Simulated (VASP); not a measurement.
# NbB2 (P6/mmm) in VASP: notebook, part 2 of 2

VASP 6.6.1. The steps go on from the part before.

## Step 6: Single point, r2SCAN

This run uses another cell than the first one, of 9.79 Å³/atom, 1.060 times its volume.

POSCAR reads:

```
NbB2
1.0
    3.1617834025      0.0000000000      0.0000000000
   -1.5808917013      2.7381847478      0.0000000000
    0.0000000000      0.0000000000      3.3925991800
Nb B
1 2
Direct
    0.0000000000      0.0000000000      0.0000000000
    0.3333333333      0.6666666667      0.5000000000
    0.6666666667      0.3333333333      0.5000000000
```

INCAR.step1 reads:

```
SYSTEM = NbB2
ALGO = Normal
EDIFF = 1E-4
ENCUT = 520
GGA = PE
ISMEAR = -1
LASPH = .True.
LCHARG = .False.
LREAL = .False.
LWAVE = .True.
NBANDS = 16
NELM = 60
PREC = Accurate
SIGMA = 0.1
```

INCAR.step2 reads:

```
SYSTEM = NbB2
ALGO = Normal
EDIFF = 1E-6
ENCUT = 520
ISIF = 2
ISMEAR = -1
ISTART = 1
LASPH = .True.
LCHARG = .False.
LMIXTAU = .True.
LREAL = .False.
LWAVE = .False.
METAGGA = R2SCAN
NBANDS = 16
NELM = 60
PREC = Accurate
SIGMA = 0.1
```

KPOINTS reads:

```
k-points
0
Gamma
  12 12 10
  0 0 0
```

Potentials or basis: VASP PAW PBE potentials, release 64 (Nb_sv, B).

The run is started by

```bash
$ cat potpaw_PBE.64/Nb_sv/POTCAR potpaw_PBE.64/B/POTCAR > POTCAR
$ cp INCAR.step1 INCAR
$ mpirun -np 1 vasp_std > vasp.out
$ cp INCAR.step2 INCAR
$ mpirun -np 1 vasp_std > vasp.out
```

OUTCAR:

```text
SYSTEM = NbB2
   EDIFF = 1E-6
   ENCUT = 520
   ISIF = 2
   ISMEAR = -1
   ISTART = 1
   LASPH = .True.
   LREAL = .False.
   METAGGA = R2SCAN
   NELM = 60
   PREC = Accurate

 ion  position               nearest neighbor table
   1  0.000  0.000  0.000-   2 2.49   3 2.49   2 2.49   3 2.49   2 2.49   2 2.49   3 2.49   3 2.49
                             3 2.49   3 2.49   2 2.49   2 2.49
   2  0.333  0.667  0.500-   3 1.83   3 1.83   3 1.83   1 2.49   1 2.49   1 2.49   1 2.49   1 2.49
                             1 2.49
   3  0.667  0.333  0.500-   2 1.83   2 1.83   2 1.83   1 2.49   1 2.49   1 2.49   1 2.49   1 2.49
                             1 2.49

  LATTYP: Found a hexagonal cell.
 ALAT       =     3.1617834025
 C/A-ratio  =     1.0730017677

  Lattice vectors:

 A1 = (   3.1617834025,   0.0000000000,   0.0000000000)
 A2 = (  -1.5808917013,   2.7381847478,   0.0000000000)
 A3 = (   0.0000000000,   0.0000000000,   3.3925991800)

Analysis of symmetry for initial positions (statically):
=====================================================================
 Subroutine PRICEL returns:
 Original cell was already a primitive cell.

 Routine SETGRP: Setting up the symmetry group for a
 hexagonal supercell.

 Subroutine GETGRP returns: Found 24 space group operations
 (whereof 24 operations were pure point group operations)
 out of a pool of 24 trial point group operations.

The static configuration has the point symmetry D_6h.

Analysis of symmetry for dynamics (positions and initial velocities):
=====================================================================
 Subroutine PRICEL returns:
 Original cell was already a primitive cell.

 Routine SETGRP: Setting up the symmetry group for a
 hexagonal supercell.

 Subroutine GETGRP returns: Found 24 space group operations
 (whereof 24 operations were pure point group operations)
 out of a pool of 24 trial point group operations.

The dynamic configuration has the point symmetry D_6h.

 Subroutine INISYM returns: Found 24 space group operations
[... 115 lines left out ...]
   EFERMI_NEDOS =   21; number of points for ismear=-14 and -15
   IALGO  =     38    algorithm
   IMIX   =      4    mixing-type and parameters
     AMIX     =   0.40;   BMIX     =  1.00
     AMIX_MAG =   1.60;   BMIX_MAG =  1.00
  volume/ion in A,a.u.               =       9.79        66.07
  Fermi-wavevector in a.u.,A,eV,Ry     =   1.415849  2.675566 27.274619  2.004628
  Thomas-Fermi vector in A             =   2.537245
   LORBIT       =      0    0 simple, 1 ext, 2 COOP (PROOUT), +10 PAW based schemes
   METAGGA = R2SCAN    functional components
   LHFCALC =     F    Hartree Fock is set to
   AEXX    =    0.0000 exact exchange contribution
   IVDW    =     0    specifies the selected vdW correction
   LEPSILON=     F    determine dielectric tensor
   LRPA    =     F    only Hartree local field effects (RPA)
 non-spin polarized calculation
  energy-cutoff  :      520.00
  volume of cell :       29.37
 maximum number of plane-waves:       804
 NGX is ok and might be reduce to    24
   NGX = 11   NGY = 11   NGZ = 13

 number of electron      18.9999997 magnetization

 Free energy of the ion-electron system (eV)
  ---------------------------------------------------
  ext. energy  EPLUGINS =         0.00000000
  ---------------------------------------------------
  free energy    TOTEN  =       -41.73007089 eV

  energy without entropy =      -41.69755263  energy(sigma->0) =      -41.71381176

 E-fermi :  11.8500     XC(G=0): -13.8352

 val. band max:       11.7366520130   @ k =   0.1667   0.0000   0.3000
 cond. band min:      11.8577196677   @ k =   0.2500   0.1667   0.0000
 fundamental gap:      0.1210676547
 Fermi energy:        11.8499828908

 k-point     1 :       0.0000    0.0000    0.0000
  band No.  band energies     occupation
      1     -45.9287      2.00000
      2     -21.3742      2.00000
      3     -20.9659      2.00000
      4     -20.9659      2.00000
      5      -3.0101      2.00000
      6       7.5807      2.00000
[... 433 lines left out ...]
      3     -21.3165      2.00000
      4     -21.0751      2.00000
      5      -0.8538      2.00000
      6       3.6919      2.00000
[... 8 lines left out ...]
     15      18.3479      0.00000
     16      21.4070      0.00000

 [... further k-points ...]
[... 5 lines left out ...]
  --------------------------------------------------------------------------------------
  -------------------------------------------------------------------------------------
  Total       -2.9504153     -2.9504153     -2.6584651      0.0000000      0.0000000      0.0000000
  in kB     -160.9408611   -160.9408611   -145.0154041      0.0000000      0.0000000      0.0000000
  external PRESSURE =    -155.6323754 kB  Pullay stress =       0.0000000 kB

 VOLUME and BASIS-vectors are now :
 -----------------------------------------------------------------------------
  energy-cutoff  :      520.00
  volume of cell :       29.37
      direct lattice vectors                 reciprocal lattice vectors
     3.161783402  0.000000000  0.000000000     0.316277200  0.182602726  0.000000000
    -1.580891701  2.738184748  0.000000000     0.000000000  0.365205453  0.000000000
     0.000000000  0.000000000  3.392599180     0.000000000  0.000000000  0.294759253

 POSITION                                       TOTAL-FORCE (eV/Angst)
 -----------------------------------------------------------------------------------
      0.00000      0.00000      0.00000         0.000000      0.000000     -0.000000
     -0.00000      1.82546      1.69630         0.000000      0.000000      0.000000
      1.58089      0.91273      1.69630        -0.000000      0.000000     -0.000000
 -----------------------------------------------------------------------------------
    total drift:                               -0.000000      0.000000     -0.000000

  FREE ENERGIE OF THE ION-ELECTRON SYSTEM (eV)
  ---------------------------------------------------
  free  energy   TOTEN  =       -41.7300708907 eV

  energy  without entropy=      -41.6975526308  energy(sigma->0) =      -41.71381176
```

OUTCAR.step1:

```text
SYSTEM = NbB2
   EDIFF = 1E-4
   ENCUT = 520
   GGA = PE
   ISMEAR = -1
   LASPH = .True.
   LREAL = .False.
   NELM = 60
[... 682 lines left out ...]
      0.00000      0.00000      0.00000         0.000000     -0.000000      0.000000
     -0.00000      1.82546      1.69630         0.000000     -0.000000      0.000000
      1.58089      0.91273      1.69630        -0.000000      0.000000      0.000000
 -----------------------------------------------------------------------------------
    total drift:                               -0.000000      0.000000     -0.000000

  FREE ENERGIE OF THE ION-ELECTRON SYSTEM (eV)
  ---------------------------------------------------
  free  energy   TOTEN  =       -25.7757169998 eV

  energy  without entropy=      -25.7413060497  energy(sigma->0) =      -25.75851152
```

OSZICAR.step1:

```text
N       E                     dE             d eps       ncg     rms          rms(c)
DAV:   1     0.135172707010E+03    0.13517E+03   -0.99249E+03  3648   0.116E+03
DAV:   2    -0.230998972958E+02   -0.15827E+03   -0.15377E+03  4560   0.389E+02
DAV:   3    -0.288570357448E+02   -0.57571E+01   -0.56033E+01  5904   0.638E+01
DAV:   4    -0.290496056521E+02   -0.19257E+00   -0.19238E+00  4584   0.104E+01
DAV:   5    -0.290552920491E+02   -0.56864E-02   -0.56853E-02  6072   0.165E+00    0.109E+01
DAV:   6    -0.257587618996E+02    0.32965E+01   -0.13797E+01  5832   0.260E+01    0.249E+00
DAV:   7    -0.257770458782E+02   -0.18284E-01   -0.51675E-01  4456   0.632E+00    0.176E+00
DAV:   8    -0.257760571486E+02    0.98873E-03   -0.49577E-02  6208   0.187E+00    0.244E-01
DAV:   9    -0.257757183950E+02    0.33875E-03   -0.55425E-03  5264   0.620E-01    0.126E-01
DAV:  10    -0.257757169998E+02    0.13952E-05   -0.40163E-04  4456   0.189E-01
   1 F= -.25775717E+02 E0= -.25758512E+02  d E =-.344110E-01
```

It took 93 s on 1 thread of Intel Xeon Platinum 8488C (Sapphire Rapids), shared host; peak memory 0.19 GiB.

What came out:

```
Free energy : -41.7301 eV
Pressure    : -15.6 GPa
```

Stress tensor (GPa, compression positive):
```
-16.09   0.00   0.00
  0.00 -16.09   0.00
  0.00   0.00 -14.50
```

Levels at points of the mesh, in eV from the Fermi level:
```csv
k point,band 5,band 6,band 7,band 8,band 9,band 10,band 11,band 12,band 13,band 14
"(0.00, 0.00, 0.00)",-14.86,-4.27,-4.27,-4.16,-3.38,1.17,1.17,3.06,3.06,4.14
"(0.50, 0.00, 0.00)",-10.79,-10.44,-5.22,-4.35,-4.34,0.27,1.74,2.45,3.03,5.94
"(0.00, 0.00, 0.50)",-12.72,-8.80,-1.95,-1.95,-1.72,-1.72,-1.13,-1.13,0.59,4.47
"(0.50, 0.00, 0.50)",-11.72,-8.61,-6.25,-5.79,-3.72,2.02,2.78,3.39,4.70,4.84
```

Caveat: the PAW data sets were made with another functional, which shifts forces and pressure a little.

## Step 7: Overview

| cell | gap on the mesh (eV) | pressure (GPa) |
| --- | --- | --- |
| a = 3.101, b = 3.101, c = 3.327 Å, angles 90.0, 90.0, 120.0°, 3 atoms | none | -0.2 |
| a = 3.122, b = 3.122, c = 3.349 Å, angles 90.0, 90.0, 120.0°, 3 atoms | none | -5.9 |
| a = 3.142, b = 3.142, c = 3.371 Å, angles 90.0, 90.0, 120.0°, 3 atoms | none | -11.0 |
| a = 3.162, b = 3.162, c = 3.393 Å, angles 90.0, 90.0, 120.0°, 3 atoms | none | -15.6 |

Alike in all rows: task single point; level r2SCAN; potentials or basis VASP PAW PBE potentials, release 64 (Nb_sv, B); no spin polarisation; k mesh 12 × 12 × 10; cutoff (eV) 520; smearing fermi-dirac 0.1 eV.

Caveats: the PAW data sets were made with another functional, which shifts forces and pressure a little.

Total energies depend on the potentials used, so only differences within one code and one set of settings carry meaning.
